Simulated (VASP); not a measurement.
# BaIrO3 (Pm-3m) in VASP: notebook

The runs below take BaIrO3 through single point, with PBEsol.

Program: VASP 6.6.1. These are calculated values, not measurements. Logs are shortened: lines on timing, memory, paths and dates and some standing lists are left out, and cuts for length are marked.

### Step 1. The cell of the first run

The structure is cubic, space group Pm-3m (No. 221). The conventional cell has a = 4.001 Å, b = 4.001 Å, c = 4.001 Å, α = 90.00°, β = 90.00°, γ = 90.00°. Within 3.7 Å of Ba (site symmetry m-3m) lie 12 O at 2.83 Å and 8 Ir at 3.47 Å. Within 2.7 Å of Ir (site symmetry m-3m) lie 6 O at 2.00 Å. O (site symmetry 4/mmm) has 2 Ir at 2.00 Å within 2.7 Å.

### Step 2. Single point, PBEsol

INCAR

```
SYSTEM = BaIrO3
PREC = Accurate
ENCUT = 600
EDIFF = 1E-6
ISMEAR = 0
SIGMA = 0.1
LREAL = .False.
LASPH = .True.
NELM = 120
ALGO = Normal
ISIF = 2
LWAVE = .False.
LCHARG = .False.
GGA = PS
NBANDS = 30
GGA_COMPAT = .False.
```

KPOINTS

```
Automatic mesh
0
Gamma
  10 10 10
  0 0 0
```

POSCAR

```
BaIrO3
1.0
    4.0012777179      0.0000000000      0.0000000000
    0.0000000000      4.0012777179      0.0000000000
    0.0000000000      0.0000000000      4.0012777179
Ba Ir O
1 1 3
Direct
    0.5000000000      0.5000000000      0.5000000000
    0.0000000000      0.0000000000      0.0000000000
    0.5000000000      0.0000000000      0.0000000000
    0.0000000000      0.5000000000      0.0000000000
    0.0000000000      0.0000000000      0.5000000000
```

Potentials or basis: VASP PAW PBE potentials, release 64 (Ba_sv, Ir_sv_GW, O).

Command:

```
$ cat potpaw_PBE.64/Ba_sv/POTCAR potpaw_PBE.64/Ir_sv_GW/POTCAR potpaw_PBE.64/O/POTCAR > POTCAR
$ mpirun -np 1 vasp_std > vasp.out
```

OUTCAR:

```text
SYSTEM = BaIrO3
   PREC = Accurate
   ENCUT = 600
   EDIFF = 1E-6
   ISMEAR = 0
   LREAL = .False.
   LASPH = .True.
   NELM = 120
   ISIF = 2
   GGA = PS

 ion  position               nearest neighbor table
   1  0.500  0.500  0.500-   3 2.83   4 2.83   5 2.83   3 2.83   4 2.83   3 2.83   5 2.83   3 2.83
                             4 2.83   5 2.83   4 2.83   5 2.83   2 3.47   2 3.47   2 3.47   2 3.47
   2  0.000  0.000  0.000-   3 2.00   4 2.00   5 2.00   5 2.00   4 2.00   3 2.00   1 3.47   1 3.47
                             1 3.47   1 3.47   1 3.47   1 3.47   1 3.47   1 3.47
   3  0.500  0.000  0.000-   2 2.00   2 2.00   1 2.83   1 2.83   1 2.83   1 2.83
   4  0.000  0.500  0.000-   2 2.00   2 2.00   1 2.83   1 2.83   1 2.83   1 2.83
   5  0.000  0.000  0.500-   2 2.00   2 2.00   1 2.83   1 2.83   1 2.83   1 2.83

  LATTYP: Found a simple cubic cell.
 ALAT       =     4.0012777179

  Lattice vectors:

 A1 = (   4.0012777179,   0.0000000000,   0.0000000000)
 A2 = (   0.0000000000,   4.0012777179,   0.0000000000)
 A3 = (   0.0000000000,   0.0000000000,   4.0012777179)

Analysis of symmetry for initial positions (statically):
=====================================================================
 Subroutine PRICEL returns:
 Original cell was already a primitive cell.

 Routine SETGRP: Setting up the symmetry group for a
 simple cubic supercell.

 Subroutine GETGRP returns: Found 48 space group operations
 (whereof 48 operations were pure point group operations)
 out of a pool of 48 trial point group operations.

The static configuration has the point symmetry O_h .

Analysis of symmetry for dynamics (positions and initial velocities):
=====================================================================
 Subroutine PRICEL returns:
 Original cell was already a primitive cell.

 Routine SETGRP: Setting up the symmetry group for a
 simple cubic supercell.

 Subroutine GETGRP returns: Found 48 space group operations
 (whereof 48 operations were pure point group operations)
 out of a pool of 48 trial point group operations.

The dynamic configuration has the point symmetry O_h .

 Subroutine INISYM returns: Found 48 space group operations
 (whereof 48 operations are pure point group operations),
 and found     1 'primitive' translations

----------------------------------------------------------------------------------------

                                     Primitive cell

  volume of cell :      64.0614

  direct lattice vectors                    reciprocal lattice vectors
     4.001277718  0.000000000  0.000000000     0.249920168  0.000000000  0.000000000
     0.000000000  4.001277718  0.000000000     0.000000000  0.249920168  0.000000000
     0.000000000  0.000000000  4.001277718     0.000000000  0.000000000  0.249920168

  length of vectors
     4.001277718  4.001277718  4.001277718     0.249920168  0.249920168  0.249920168

  position of ions in fractional coordinates (direct lattice)
     0.500000000  0.500000000  0.500000000
     0.000000000  0.000000000  0.000000000
     0.500000000  0.000000000  0.000000000
     0.000000000  0.500000000  0.000000000
     0.000000000  0.000000000  0.500000000

  ion indices of the primitive-cell ions
   primitive index   ion index
                 1           1
                 2           2
                 3           3
                 4           4
                 5           5

----------------------------------------------------------------------------------------

 KPOINTS: Automatic mesh

Automatic generation of k-mesh.
 Grid dimensions read from file:
 generate k-points for:   10   10   10

 Generating k-lattice:

  Cartesian coordinates                     Fractional coordinates (reciprocal lattice)
     0.024992017  0.000000000  0.000000000     0.100000000  0.000000000  0.000000000
     0.000000000  0.024992017  0.000000000     0.000000000  0.100000000  0.000000000
     0.000000000  0.000000000  0.024992017     0.000000000  0.000000000  0.100000000

  Length of vectors
     0.024992017  0.024992017  0.024992017

  Shift w.r.t. Gamma in fractional coordinates (k-lattice)
     0.000000000  0.000000000  0.000000000

 Subroutine IBZKPT returns following result:
 ===========================================

 Found     56 irreducible k-points:

 Following reciprocal coordinates:
            Coordinates               Weight
  0.000000  0.000000  0.000000      1.000000
  0.100000  0.000000  0.000000      6.000000
  0.200000  0.000000  0.000000      6.000000
  0.300000  0.000000  0.000000      6.000000
  0.400000  0.000000  0.000000      6.000000
  0.500000  0.000000  0.000000      3.000000
[... 16 lines left out ...]
  0.200000  0.100000  0.100000     24.000000
  0.300000  0.100000  0.100000     24.000000
 [... further k-points ...]
   k-points           NKPTS =     56   k-points in BZ     NKDIM =     56   number of bands    NBANDS=     30
   number of dos      NEDOS =    301   number of ions     NIONS =      5
   total plane-waves  NPLWV =  32768
   dimension x,y,z NGX =    32 NGY =   32 NGZ =   32
   dimension x,y,z NGXF=    64 NGYF=   64 NGZF=   64
   ions per type =               1   1   3
   NGX,Y,Z   is equivalent  to a cutoff of  13.30, 13.30, 13.30 a.u.
   NGXF,Y,Z  is equivalent  to a cutoff of  26.59, 26.59, 26.59 a.u.
 SYSTEM =  BaIrO3
   PREC   = accura    normal or accurate (medium, high low for compatibility)
   ISTART =      0    job   : 0-new  1-cont  2-samecut
   ICHARG =      2    charge: 1-file 2-atom 10-const
   ISPIN  =      1    spin polarized calculation?
   LNONCOLLINEAR =      F non collinear calculations
   LSORBIT =      F    spin-orbit coupling
   LASPH  =      T    aspherical Exc in radial PAW
   ENCUT  =  600.0 eV  44.10 Ry    6.64 a.u.   7.99  7.99  7.99*2*pi/ulx,y,z
   NELM   =    120;   NELMIN=  2; NELMDL= -5     # of ELM steps
   EDIFF  = 0.1E-05   stopping-criterion for ELM
   LREAL  =      F    real-space projection
   EDIFFG = 0.1E-04   stopping-criterion for IOM
   NSW    =      0    number of steps for IOM
   IBRION =     -1    ionic relax: 0-MD 1-quasi-New 2-CG
   NFREE  =      0    steps in history (QN), initial steepest desc. (CG)
   ISIF   =      2    stress and relaxation
   ISYM   =      2    0-nonsym 1-usesym 2-fastsym
   POTIM  = 0.5000    time-step for ionic-motion
   TEBEG  =    0.0;   TEEND  =   0.0 temperature during run
   PSTRESS=    0.0 pullay stress
   NELECT =      45.0000    total number of electrons
   NUPDOWN=      -1.0000    fix difference up-down
   EMIN   =  10.00;   EMAX   =-10.00  energy-range for DOS
   EFERMI =   0.00;   METHOD = LEGACY
   ISMEAR =     0;   SIGMA  =   0.10  broadening in eV -4-tet -1-fermi 0-gaus
   EFERMI_NEDOS =   21; number of points for ismear=-14 and -15
   IALGO  =     38    algorithm
   IMIX   =      4    mixing-type and parameters
     AMIX     =   0.40;   BMIX     =  1.00
     AMIX_MAG =   1.60;   BMIX_MAG =  1.00
  volume/ion in A,a.u.               =      12.81        86.46
  Fermi-wavevector in a.u.,A,eV,Ry     =   1.455281  2.750083 28.815016  2.117844
  Thomas-Fermi vector in A             =   2.572334
   LORBIT       =      0    0 simple, 1 ext, 2 COOP (PROOUT), +10 PAW based schemes
   GGA     = PS    functional components
   LHFCALC =     F    Hartree Fock is set to
   AEXX    =    0.0000 exact exchange contribution
   IVDW    =     0    specifies the selected vdW correction
   LEPSILON=     F    determine dielectric tensor
   LRPA    =     F    only Hartree local field effects (RPA)
 non-spin polarized calculation
 Gauss-broadening in eV      SIGMA  =   0.10
  energy-cutoff  :      600.00
  volume of cell :       64.06
 maximum number of plane-waves:      2184
 NGX is ok and might be reduce to    32
   NGX = 15   NGY = 15   NGZ = 15

 number of electron      45.0000006 magnetization

 Free energy of the ion-electron system (eV)
  ---------------------------------------------------
  ext. energy  EPLUGINS =         0.00000000
  ---------------------------------------------------
  free energy    TOTEN  =       -35.95535199 eV

  energy without entropy =      -35.93315611  energy(sigma->0) =      -35.94425405

 E-fermi :   5.9390     XC(G=0): -11.9861

 val. band max:        5.9324334841   @ k =   0.5000   0.1000   0.0000
 cond. band min:       5.9396268625   @ k =   0.3000   0.1000   0.0000
 fundamental gap:      0.0071933784
 Fermi energy:         5.9390476940

 k-point     1 :       0.0000    0.0000    0.0000
  band No.  band energies     occupation
      1     -87.8001      2.00000
      2     -44.5690      2.00000
      3     -44.5690      2.00000
      4     -44.5690      2.00000
      5     -20.5400      2.00000
      6     -13.5107      2.00000
[... 22 lines left out ...]
     29      12.8009      0.00000
     30      12.8009      0.00000

 k-point     2 :       0.1000    0.0000    0.0000
  band No.  band energies     occupation
      1     -87.8002      2.00000
      2     -44.5699      2.00000
      3     -44.5690      2.00000
      4     -44.5690      2.00000
      5     -20.5274      2.00000
      6     -13.5081      2.00000
[... 22 lines left out ...]
     29      12.7494      0.00000
     30      12.9056      0.00000

 k-point     3 :       0.2000    0.0000    0.0000
  band No.  band energies     occupation
      1     -87.8002      2.00000
      2     -44.5720      2.00000
      3     -44.5689      2.00000
      4     -44.5689      2.00000
      5     -20.4942      2.00000
      6     -13.5289      2.00000
[... 22 lines left out ...]
     29      12.6167      0.00000
     30      13.1618      0.00000

 k-point     4 :       0.3000    0.0000    0.0000
  band No.  band energies     occupation
      1     -87.8003      2.00000
      2     -44.5746      2.00000
      3     -44.5688      2.00000
      4     -44.5688      2.00000
      5     -20.4523      2.00000
      6     -13.5951      2.00000
[... 616 lines left out ...]
     29      12.9040      0.00000
     30      13.0005      0.00000

 k-point    23 :       0.2000    0.1000    0.1000
  band No.  band energies     occupation
      1     -87.8003      2.00000
      2     -44.5719      2.00000
      3     -44.5697      2.00000
      4     -44.5697      2.00000
      5     -20.4723      2.00000
      6     -13.4760      2.00000
[... 22 lines left out ...]
     29      12.8702      0.00000
     30      13.1929      0.00000

 k-point    24 :       0.3000    0.1000    0.1000
  band No.  band energies     occupation
      1     -87.8003      2.00000
      2     -44.5745      2.00000
      3     -44.5696      2.00000
      4     -44.5695      2.00000
      5     -20.4331      2.00000
      6     -13.5117      2.00000
[... 22 lines left out ...]
     29      12.8288      0.00000
     30      13.3511      0.00000

 [... further k-points ...]

------------------------ aborting loop because EDIFF is reached ----------------------------------------

  FORCE on cell =-STRESS in cart. coord.  units (eV):
  Direction    XX          YY          ZZ          XY          YZ          ZX
  --------------------------------------------------------------------------------------
  -------------------------------------------------------------------------------------
  Total        0.5997965      0.5997965      0.5997965     -0.0000000     -0.0000000      0.0000000
  in kB       15.0009380     15.0009380     15.0009380     -0.0000000     -0.0000000      0.0000000
  external PRESSURE =      15.0009380 kB  Pullay stress =       0.0000000 kB

 VOLUME and BASIS-vectors are now :
 -----------------------------------------------------------------------------
  energy-cutoff  :      600.00
  volume of cell :       64.06
      direct lattice vectors                 reciprocal lattice vectors
     4.001277718  0.000000000  0.000000000     0.249920168  0.000000000  0.000000000
     0.000000000  4.001277718  0.000000000     0.000000000  0.249920168  0.000000000
     0.000000000  0.000000000  4.001277718     0.000000000  0.000000000  0.249920168

 POSITION                                       TOTAL-FORCE (eV/Angst)
 -----------------------------------------------------------------------------------
      2.00064      2.00064      2.00064         0.000000      0.000000      0.000000
      0.00000      0.00000      0.00000         0.000000      0.000000      0.000000
      2.00064      0.00000      0.00000         0.000000      0.000000      0.000000
      0.00000      2.00064      0.00000         0.000000      0.000000      0.000000
      0.00000      0.00000      2.00064         0.000000      0.000000      0.000000
 -----------------------------------------------------------------------------------
    total drift:                                0.000000      0.000000     -0.000000

  FREE ENERGIE OF THE ION-ELECTRON SYSTEM (eV)
  ---------------------------------------------------
  free  energy   TOTEN  =       -35.9553519917 eV

  energy  without entropy=      -35.9331561082  energy(sigma->0) =      -35.94425405
```

It took 38 s on 1 thread of Intel Xeon 6975P-C (Granite Rapids), shared host; peak memory 0.27 GiB.

Results:

```
Free energy            : -35.9554 eV
Pressure               : 1.5 GPa
Band gap on the k mesh : zero (an odd number of electrons rules out a gap without spin polarisation)
```

Caveat: the PAW data sets were made with another functional, which shifts forces and pressure a little; spin-orbit coupling is left out, which moves the levels of the heavy elements; an odd number of electrons without spin polarisation forces a metal; a magnetic or distorted state may lie lower.

(Part 1 of 2 ends here.)

The gap in the log of VASP goes by the Fermi energy; the results here count the filled bands.